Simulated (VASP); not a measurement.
# SiTe2 (P1) in VASP: a series of runs, part 2 of 2

VASP 6.6.1. The steps go on from the part before.

### Step 3. Single point, PBEsol

This run uses another cell than the first one, of 29.76 Å³/atom.

File INCAR:

```
SYSTEM = SiTe2
ALGO = Normal
EDIFF = 1E-6
ENCUT = 500
GGA = PS
GGA_COMPAT = .FALSE.
ISIF = 2
ISMEAR = -1
LASPH = .TRUE.
LCHARG = .FALSE.
LREAL = .FALSE.
LWAVE = .FALSE.
NBANDS = 15
NELM = 120
PREC = Accurate
SIGMA = 0.1
```

File KPOINTS:

```
k-points
0
G
  4 4 2
  0 0 0
```

File POSCAR:

```
SiTe2
1.0
    3.7549300000     -0.0762600000     -0.1618500000
   -1.9435100000      3.3680800000      0.1578500000
   -0.3014700000      0.1654500000      7.1592600000
Si Te
1 2
Direct
    0.9977700000      0.9954500000      0.9996600000
    0.3408200000      0.6612300000      0.7749800000
    0.6627700000      0.3355700000      0.2279400000
```

Potentials or basis: VASP PAW PBE potentials, release 64 (Si, Te).

The run is started by

```console
cat potpaw_PBE.64/Si/POTCAR potpaw_PBE.64/Te/POTCAR > POTCAR
mpirun -np 1 vasp_std > vasp.out
```

It took 12 s on 1 thread of Intel Xeon 6975P-C (Granite Rapids), shared host; peak memory 0.2 GiB.

It converged, with:

| Item | Value |
| --- | --- |
| Free energy | -12.4789 eV |
| Pressure | -0.4 GPa |
| Largest force | 0.550 eV/Å |
| Band gap on the k mesh | zero (bands 8 and 9 overlap by 0.67 eV) |

Forces in eV/Å, atoms in the order of the input:
```
Si   0.117  0.035  0.114
Te  -0.523  0.126 -0.114
Te   0.406 -0.161 -0.001
```

Stress tensor (GPa, compression positive):
```
-0.93  1.68  2.82
 1.68  0.05 -0.95
 2.82 -0.95 -0.41
```

Levels at points of the mesh, in eV from the Fermi level:
| k point | band 4 | band 5 | band 6 | band 7 | band 8 | band 9 | band 10 | band 11 | band 12 | band 13 |
| --- | --- | --- | --- | --- | --- | --- | --- | --- | --- | --- |
| (0.00, 0.00, 0.00) | -1.35 | -1.05 | -0.23 | -0.05 | 0.07 | 0.89 | 1.94 | 3.31 | 4.24 | 4.65 |
| (0.50, 0.00, 0.00) | -5.31 | -3.50 | -2.88 | -1.53 | -1.12 | -0.15 | 2.14 | 3.60 | 4.10 | 5.78 |
| (0.00, 0.50, 0.00) | -5.35 | -3.61 | -2.37 | -1.69 | -0.64 | 0.25 | 2.53 | 3.74 | 4.36 | 5.70 |
| (0.50, 0.50, 0.00) | -5.46 | -3.11 | -2.77 | -2.22 | -0.50 | -0.07 | 2.86 | 4.08 | 4.13 | 4.36 |
| (0.00, 0.00, 0.50) | -2.69 | -1.22 | -0.20 | -0.01 | 0.06 | 1.64 | 1.89 | 3.12 | 4.05 | 6.24 |
| (0.50, 0.00, 0.50) | -5.49 | -3.20 | -2.72 | -1.42 | -0.90 | -0.52 | 2.51 | 3.34 | 3.42 | 4.86 |
| (0.00, 0.50, 0.50) | -5.53 | -3.19 | -2.26 | -1.13 | -0.84 | -0.26 | 2.68 | 3.34 | 3.44 | 5.32 |
| (0.50, 0.50, 0.50) | -5.59 | -2.86 | -2.28 | -1.86 | -0.65 | -0.60 | 2.15 | 3.77 | 3.86 | 4.79 |

Caveat: the k points lie up to 0.47 Å⁻¹ apart, too coarse for converged energies and pressures of a metal; the PAW data sets were made with another functional, which shifts forces and pressure a little; spin-orbit coupling is left out, which moves the levels of the heavy elements.

### Step 4. Single point, PBEsol

This run uses another cell than the first one, of 29.76 Å³/atom.

File INCAR:

```
PREC = Accurate ; ENCUT = 500
EDIFF = 1E-6 ; ISMEAR = -1
SIGMA = 0.1 ; LREAL = F
LASPH = T ; NELM = 120
ALGO = Normal ; ISIF = 2
LWAVE = F ; LCHARG = F
GGA = PS ; NBANDS = 15
GGA_COMPAT = F
```

File KPOINTS:

```
Automatic mesh
0
Gamma
  4 4 2
```

Edit POSCAR of step 3 so:

```diff
@@ -10,2 +10,2 @@
     0.3408200000      0.6612300000      0.7749800000
-    0.6627700000      0.3355700000      0.2279400000
+    0.6635466205      0.3370728748      0.2279244212
```

The run is started by

```console
cat potpaw_PBE.64/Si/POTCAR potpaw_PBE.64/Te/POTCAR > POTCAR
mpirun -np 1 vasp_std > vasp.out
```

Run time: 13 s. Hardware: 1 thread of Intel Xeon 6975P-C (Granite Rapids), shared host; peak memory 0.2 GiB.

Results (log left out):

- Free energy: -12.4780 eV
- Pressure: -0.4 GPa
- Largest force: 0.553 eV/Å
- Band gap on the k mesh: zero (bands 8 and 9 overlap by 0.67 eV)

Forces on the atoms (eV/Å):
```
Si   0.124  0.043  0.108
Te  -0.526  0.129 -0.113
Te   0.402 -0.171  0.005
```

Stress tensor (GPa, compression positive):
```
-0.95  1.69  2.82
 1.69  0.07 -0.98
 2.82 -0.98 -0.39
```

Levels at points of the mesh, in eV from the Fermi level:
| k point | band 5 | band 6 | band 7 | band 8 | band 9 | band 10 | band 11 | band 12 |
| --- | --- | --- | --- | --- | --- | --- | --- | --- |
| (0.00, 0.00, 0.00) | -1.06 | -0.23 | -0.05 | 0.08 | 0.88 | 1.93 | 3.32 | 4.23 |
| (0.50, 0.00, 0.00) | -3.50 | -2.88 | -1.54 | -1.13 | -0.14 | 2.13 | 3.60 | 4.10 |
| (0.00, 0.50, 0.00) | -3.62 | -2.37 | -1.68 | -0.64 | 0.25 | 2.53 | 3.74 | 4.36 |
| (0.50, 0.50, 0.00) | -3.10 | -2.77 | -2.23 | -0.51 | -0.08 | 2.86 | 4.08 | 4.13 |
| (0.00, 0.00, 0.50) | -1.22 | -0.20 | -0.01 | 0.06 | 1.64 | 1.88 | 3.13 | 4.04 |
| (0.50, 0.00, 0.50) | -3.21 | -2.71 | -1.43 | -0.90 | -0.52 | 2.50 | 3.34 | 3.41 |
| (0.00, 0.50, 0.50) | -3.19 | -2.26 | -1.13 | -0.84 | -0.26 | 2.68 | 3.34 | 3.44 |
| (0.50, 0.50, 0.50) | -2.86 | -2.28 | -1.87 | -0.66 | -0.60 | 2.15 | 3.77 | 3.86 |

Caveat: the k points lie up to 0.47 Å⁻¹ apart, too coarse for converged energies and pressures of a metal; the PAW data sets were made with another functional, which shifts forces and pressure a little; spin-orbit coupling is left out, which moves the levels of the heavy elements.

### Step 5. Single point, PBEsol

This run uses another cell than the first one, of 29.76 Å³/atom.

File INCAR:

```
PREC = Accurate
ENCUT = 500
EDIFF = 1E-6
ISMEAR = -1
SIGMA = 0.1
LREAL = False
LASPH = True
NELM = 120
ALGO = Normal
ISIF = 2
LWAVE = False
LCHARG = False
GGA = PS
NBANDS = 15
GGA_COMPAT = False
```

File KPOINTS:

```
regular mesh
0
Gamma
  4 4 2
```

Edit POSCAR of step 4 so:

```diff
@@ -10,2 +10,2 @@
     0.3408200000      0.6612300000      0.7749800000
-    0.6635466205      0.3370728748      0.2279244212
+    0.6619933795      0.3340671252      0.2279555788
```

Potentials or basis: VASP PAW PBE potentials, release 64 (Si, Te).

The run is started by

```console
cat potpaw_PBE.64/Si/POTCAR potpaw_PBE.64/Te/POTCAR > POTCAR
mpirun -np 1 vasp_std > vasp.out
```

OUTCAR:

```text
PREC = Accurate
   ENCUT = 500
   EDIFF = 1E-6
   ISMEAR = -1
   LREAL = False
   LASPH = True
   NELM = 120
   ISIF = 2
   GGA = PS

 ion  position               nearest neighbor table
   1  0.998  0.995  1.000-   2 2.59   3 2.63   2 2.68   3 2.68   2 2.90   3 2.90
   2  0.341  0.661  0.775-   1 2.59   1 2.68   1 2.90
   3  0.662  0.334  0.228-   1 2.63   1 2.68   1 2.90

  LATTYP: Found a triclinic cell.
 ALAT       =     3.7591901142
 B/A-ratio  =     0.9994984067
 C/A-ratio  =     1.9066644963
[... 548 lines left out ...]

  FORCE on cell =-STRESS in cart. coord.  units (eV):
  Direction    XX          YY          ZZ          XY          YZ          ZX
  --------------------------------------------------------------------------------------
  -------------------------------------------------------------------------------------
  Total       -0.5080611      0.0167814     -0.2341925      0.9341226     -0.5123662      1.5741861
  in kB       -9.1179742      0.3011686     -4.2029613     16.7643323     -9.1952360     28.2513012
  external PRESSURE =      -4.3399223 kB  Pullay stress =       0.0000000 kB

 VOLUME and BASIS-vectors are now :
 -----------------------------------------------------------------------------
  energy-cutoff  :      500.00
  volume of cell :       89.27
      direct lattice vectors                 reciprocal lattice vectors
     3.754930000 -0.076260000 -0.161850000     0.269806062  0.155324104  0.007771761
    -1.943510000  3.368080000  0.157850000     0.005815615  0.300574962 -0.006701376
    -0.301470000  0.165450000  7.159260000     0.005971304 -0.003115762  0.140002692

 POSITION                                       TOTAL-FORCE (eV/Angst)
 -----------------------------------------------------------------------------------
      1.51052      3.44206      7.15247         0.108520      0.027363      0.120220
     -0.23899      2.32931      5.59750        -0.519994      0.124154     -0.114197
      1.76775      1.11240      1.57758         0.411474     -0.151517     -0.006024
 -----------------------------------------------------------------------------------
    total drift:                               -0.000027     -0.000027      0.000003

  FREE ENERGIE OF THE ION-ELECTRON SYSTEM (eV)
  ---------------------------------------------------
  free  energy   TOTEN  =       -12.4796656808 eV

  energy  without entropy=      -12.4173355877  energy(sigma->0) =      -12.44850063
```

Run time: 13 s. Hardware: 1 thread of Intel Xeon 6975P-C (Granite Rapids), shared host; peak memory 0.2 GiB.

What came out:

```yaml
Free_energy: -12.4797 eV
Pressure: -0.4 GPa
Largest_force: 0.547 eV/Å
Band_gap_on_the_k_mesh: zero (bands 8 and 9 overlap by 0.66 eV)
```

Forces on the atoms (eV/Å):
```
Si   0.109  0.027  0.120
Te  -0.520  0.124 -0.114
Te   0.411 -0.152 -0.006
```

Levels at points of the mesh, in eV from the Fermi level:
```tsv
k point	band 4	band 5	band 6	band 7	band 8	band 9	band 10	band 11	band 12	band 13
(0.00, 0.00, 0.00)	-1.35	-1.04	-0.23	-0.04	0.07	0.89	1.95	3.30	4.25	4.65
(0.50, 0.00, 0.00)	-5.31	-3.49	-2.89	-1.53	-1.11	-0.15	2.15	3.59	4.10	5.78
(0.00, 0.50, 0.00)	-5.35	-3.61	-2.37	-1.69	-0.64	0.25	2.53	3.75	4.36	5.70
(0.50, 0.50, 0.00)	-5.46	-3.11	-2.76	-2.22	-0.50	-0.07	2.86	4.08	4.13	4.36
(0.00, 0.00, 0.50)	-2.69	-1.21	-0.20	-0.01	0.05	1.65	1.90	3.11	4.05	6.25
(0.50, 0.00, 0.50)	-5.49	-3.20	-2.72	-1.42	-0.89	-0.52	2.52	3.34	3.43	4.86
(0.00, 0.50, 0.50)	-5.53	-3.19	-2.26	-1.13	-0.84	-0.26	2.68	3.34	3.43	5.32
(0.50, 0.50, 0.50)	-5.59	-2.86	-2.28	-1.86	-0.65	-0.59	2.16	3.76	3.86	4.79
```

Caveat: the k points lie up to 0.47 Å⁻¹ apart, too coarse for converged energies and pressures of a metal; the PAW data sets were made with another functional, which shifts forces and pressure a little; spin-orbit coupling is left out, which moves the levels of the heavy elements.
